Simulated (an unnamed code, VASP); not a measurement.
# Tm: VASP beside the unnamed code

Wanted: the spread between two codes on one cell, functional and k mesh.

Calculated with the unnamed code; plane waves, with VASP 6.6.1 beside it; single point at PBE and single point at RPBE with D4.

In doubt: a part-filled 4f shell, where there is one, can sit in one of many states, so energies may not be the lowest and differences between runs may mislead; derivatives with an open 4f shell can jump between states, which bears on forces and vibrations.

**1. Starting point**

Symmetry: P6_3/mmc, No. 194, hexagonal system. Conventional cell: a = 3.538 Å, b = 3.538 Å, c = 5.555 Å, α = 90.00°, β = 90.00°, γ = 120.00°. Tm has 12 Tm at 3.45 to 3.54 Å nearest.

Coordinates:

```xyz
2
Lattice="3.5375 0.0000 0.0000 -1.7688 3.0636 0.0000 0.0000 0.0000 5.5546" Properties=species:S:1:pos:R:3 pbc="T T T"
Tm    1.7688    1.0212    4.1659
Tm    0.0000    2.0424    1.3886
```

**2. VASP: single point, PBE**

With cell and atoms fixed, the geometry can't cause a difference; cores, projectors, grids and the points listed under the comparison can.

Lines of VASP's logs that name or quote its potential files are left out.

INCAR reads:

```
SYSTEM = Tm
PREC = Accurate
ENCUT = 450
EDIFF = 1E-06
NELM = 100
ISMEAR = -1
SIGMA = 0.05
LREAL = .FALSE.
ALGO = Normal
GGA = PE
ISPIN = 2
MAGMOM = 2 2
LMAXMIX = 6
LORBIT = 11
LWAVE = .FALSE.
LCHARG = .TRUE.
ISIF = 2
LELF = .TRUE.
LVHAR = .TRUE.
```

POSCAR reads:

```
Tm
1.0
    3.5375000000      0.0000000000      0.0000000000
   -1.7687500000      3.0635648659      0.0000000000
    0.0000000000      0.0000000000      5.5546000000
Tm
2
Direct
    0.6666666667      0.3333333333      0.7500000000
    0.3333333333      0.6666666667      0.2500000000
```

KPOINTS reads:

```
Automatic mesh
0
Gamma
9 9 5
0 0 0
```

Potentials, in the order of the species: Tm (PBE family, release 64).

Run with:

```console
$ mpirun -np 1 vasp_std
```

Numbers of over 12 decimals in the logs are rounded to 6 here.

Log:

```text
[banner, memory and clock lines left out]
running    1 mpi-ranks, on    1 nodes
 distrk:  each k-point on    1 cores,    1 groups
 distr:  one band on    1 cores,    1 groups

 POSCAR found type information on POSCAR Tm
 POSCAR found :  1 types and       2 ions
 LDA part: xc-table for (Slater+PW92), standard interpolation
 POSCAR, INCAR and KPOINTS ok, starting setup
 FFT: planning ... GRIDC
 FFT: planning ... GRID_SOFT
 FFT: planning ... GRID
 WAVECAR not read
 entering main loop
       N       E                     dE             d eps       ncg     rms          rms(c)
DAV:   1     0.297160456524E+03    0.29716E+03   -0.14307E+04  5852   0.862E+03
DAV:   2     0.558692388520E+02   -0.24129E+03   -0.22965E+03  5505   0.752E+02
DAV:   3     0.484778409292E+01   -0.51021E+02   -0.49546E+02  6353   0.205E+02
DAV:   4    -0.504948127475E+01   -0.98973E+01   -0.96120E+01  7875   0.833E+01
DAV:   5    -0.726502965269E+01   -0.22155E+01   -0.21543E+01  8032   0.450E+01    0.359E+01
DAV:   6    -0.785983766658E+01   -0.59481E+00   -0.38127E+00  8163   0.300E+01    0.140E+01
DAV:   7    -0.155628474048E+02   -0.77030E+01   -0.21405E+01  5548   0.118E+02    0.764E+01
DAV:   8    -0.112480880670E+02    0.43148E+01   -0.19469E+00  6812   0.532E+01    0.536E+01
DAV:   9    -0.105644202741E+02    0.68367E+00   -0.64470E-01  7989   0.211E+01    0.489E+01
DAV:  10    -0.834111225440E+01    0.22233E+01   -0.13858E+00  6034   0.627E+01    0.229E+01
DAV:  11    -0.784687625299E+01    0.49424E+00   -0.16123E+00  6645   0.440E+01    0.745E+00
DAV:  12    -0.787612085583E+01   -0.29245E-01   -0.31255E-01  7299   0.133E+01    0.610E+00
DAV:  13    -0.790942625313E+01   -0.33305E-01   -0.10417E-01  8320   0.674E+00    0.666E+00
DAV:  14    -0.789135906672E+01    0.18067E-01   -0.21865E-02  7691   0.102E+01    0.590E+00
[...]
DAV:  27    -0.786580219111E+01    0.41058E-04   -0.44588E-04  7329   0.888E-01    0.710E-02
DAV:  28    -0.786582692145E+01   -0.24730E-04   -0.83534E-05  7841   0.233E-01    0.543E-02
DAV:  29    -0.786583196291E+01   -0.50415E-05   -0.19788E-05  6120   0.455E-02    0.499E-02
DAV:  30    -0.786582918543E+01    0.27775E-05   -0.20012E-06  2785   0.764E-02    0.429E-02
DAV:  31    -0.786583385516E+01   -0.46697E-05   -0.66264E-06  3723   0.144E-01    0.472E-02
DAV:  32    -0.786583686631E+01   -0.30111E-05   -0.34729E-05  4049   0.293E-01    0.333E-02
DAV:  33    -0.786583641885E+01    0.44746E-06   -0.12615E-05  3155   0.194E-01    0.336E-02
DAV:  34    -0.786583664526E+01   -0.22641E-06   -0.19806E-06  3274   0.423E-02
   1 F= -.78658366E+01 E0= -.77570243E+01  d E =-.217625E+00  mag=     2.1564
```

Parts of OUTCAR (step 2):

```text
ion  position               nearest neighbor table
   1  0.667  0.333  0.750-   2 3.45   2 3.45   2 3.45   2 3.45   2 3.45   2 3.45
   2  0.333  0.667  0.250-   1 3.45   1 3.45   1 3.45   1 3.45   1 3.45   1 3.45

  LATTYP: Found a hexagonal cell.
 ALAT       =     3.5375000000
 C/A-ratio  =     1.5702049470

 Subroutine GETGRP returns: Found 24 space group operations
 (whereof 12 operations were pure point group operations)

The static configuration has the point symmetry D_3d.
 The point group associated with its full space group is D_6h.

 Found     36 irreducible k-points:

   k-points           NKPTS =     36   k-points in BZ     NKDIM =     36   number of bands    NBANDS=     29

   dimension x,y,z NGX =    24 NGY =   24 NGZ =   40
   dimension x,y,z NGXF=    48 NGYF=   48 NGZF=   80

   ENCUT  =  450.0 eV  33.07 Ry    5.75 a.u.   6.12  6.12  9.61*2*pi/ulx,y,z

   NELECT =      46.0000    total number of electrons

 k-points in reciprocal lattice and weights: Automatic mesh
   0.00000000  0.00000000  0.00000000       0.002
   0.11111111 -0.00000000  0.00000000       0.015
   0.22222222  0.00000000  0.00000000       0.015
   0.33333333  0.00000000  0.00000000       0.015
   0.44444444  0.00000000  0.00000000       0.015
   0.11111111  0.11111111  0.00000000       0.015
   0.22222222  0.11111111  0.00000000       0.030
   0.33333333  0.11111111  0.00000000       0.030
   0.44444444  0.11111111  0.00000000       0.015
[...]
0.33333333  0.22222222  0.40000000       0.059
   0.33333333  0.33333333  0.40000000       0.010

 average (electrostatic) potential at core
       1 -35.8534       2 -35.8534

 E-fermi :   2.2357

 spin component 1
 k-point     1 :       0.0000    0.0000    0.0000
  band No.  band energies     occupation
    ...
     20       1.2052      1.00000
     21       1.2786      1.00000
     22       1.2786      1.00000
     23       1.3286      1.00000
     24       1.3350      1.00000
     25       3.6342      0.00000
     26       5.1017      0.00000
     27       5.1017      0.00000
     28       5.5227      0.00000
     29       5.8956      0.00000

 k-point     2 :       0.1111   -0.0000    0.0000
  band No.  band energies     occupation
    ...
     20       1.2419      1.00000
     21       1.2690      1.00000
     22       1.2723      1.00000
     23       1.3139      1.00000
     24       1.3224      1.00000
     25       3.4024      0.00000
     26       4.4477      0.00000
     27       5.4028      0.00000
     28       5.5004      0.00000
     29       6.0546      0.00000

 k-point     3 :       0.2222    0.0000    0.0000
  band No.  band energies     occupation
    ...
     20       1.2416      1.00000
     21       1.2452      1.00000
     22       1.2766      1.00000
     23       1.3131      1.00000
     24       1.6504      0.99999
     25       2.8659      0.00000
     26       3.5729      0.00000
     27       4.8081      0.00000
     28       5.3723      0.00000
     29       5.5763      0.00000

 k-point     4 :       0.3333    0.0000    0.0000
  band No.  band energies     occupation
    ...
     20       1.2136      1.00000
     21       1.2202      1.00000
     22       1.2390      1.00000
     23       1.3140      1.00000
     24       1.9743      0.99467
     25       2.3236      0.14717
     26       3.0249      0.00000
     27       4.6731      0.00000
     28       4.8543      0.00000
     29       5.0736      0.00000

 k-point     5 :       0.4444    0.0000    0.0000
  band No.  band energies     occupation
    ...
     21       1.2170      1.00000
     22       1.2260      1.00000
     23       1.3158      1.00000
     24       1.6186      1.00000
     25       2.0006      0.99102
     26       2.7172      0.00007
     27       4.5819      0.00000
     28       4.7944      0.00000
     29       5.2058      0.00000

 k-point     6 :       0.1111    0.1111    0.0000
  band No.  band energies     occupation
    ...
     20       1.2463      1.00000
     21       1.2576      1.00000
     22       1.2961      1.00000
     23       1.3008      1.00000
     24       1.5027      1.00000
     25       3.0314      0.00000
     26       3.7709      0.00000
     27       4.9785      0.00000
     28       5.4224      0.00000
     29       5.8543      0.00000

  Total        0.5218513      0.5218513      1.3882979      0.0000000      0.0000000      0.0000000
  in kB       13.8893219     13.8893219     36.9502107      0.0000000      0.0000000      0.0000000
  external PRESSURE =      21.5762849 kB  Pullay stress =       0.0000000 kB

  energy-cutoff  :      450.00
  volume of cell :       60.20
      direct lattice vectors                 reciprocal lattice vectors
     3.537500000  0.000000000  0.000000000     0.282685512  0.163208557  0.000000000
    -1.768750000  3.063564866  0.000000000     0.000000000  0.326417113  0.000000000
     0.000000000  0.000000000  5.554600000     0.000000000  0.000000000  0.180030965

 POSITION                                       TOTAL-FORCE (eV/Angst)
 -----------------------------------------------------------------------------------
      1.76875      1.02119      4.16595        -0.000000      0.000000      0.000000
     -0.00000      2.04238      1.38865         0.000000      0.000000      0.000000
 -----------------------------------------------------------------------------------
    total drift:                               -0.000000      0.000000     -0.000000

  FREE ENERGIE OF THE ION-ELECTRON SYSTEM (eV)
  ---------------------------------------------------
  free  energy   TOTEN  =        -7.8658366453 eV

  energy  without entropy=       -7.6482119685  energy(sigma->0) =       -7.75702431

 total charge
# of ion       s       p       d       f       tot
--------------------------------------------------
    1        2.220   5.945   0.410  12.514  21.089
    2        2.220   5.945   0.410  12.514  21.089
--------------------------------------------------
tot          4.441  11.889   0.820  25.028  42.177

 magnetization (x)
# of ion       s       p       d       f       tot
--------------------------------------------------
    1        0.003  -0.033  -0.047   1.254   1.177
    2        0.003  -0.033  -0.047   1.254   1.177
--------------------------------------------------
tot          0.005  -0.066  -0.093   2.508   2.354

[... 6 further parts left out ...]
```

Without U or exact exchange the f electrons of Tm come out too delocalised, which can shrink the cell and pin f bands at the Fermi level. At this level the cell is under a pressure of 2.2 GPa, so at these settings it is away from equilibrium.

(Part 1 of 2 ends here.)

[Lines on the potential files, build, host, timing and source positions are cut from VASP's logs without a mark.]

[Logs are printed without paths, hosts, clocks, repeated set-up lines and the standing remarks that a program may print on its own settings, such as how far it seeks lower states.]

[Hosts, paths, dates, database ids (printed as entryN), source tags and the programs' standing remarks are cut or masked in the printed files.]
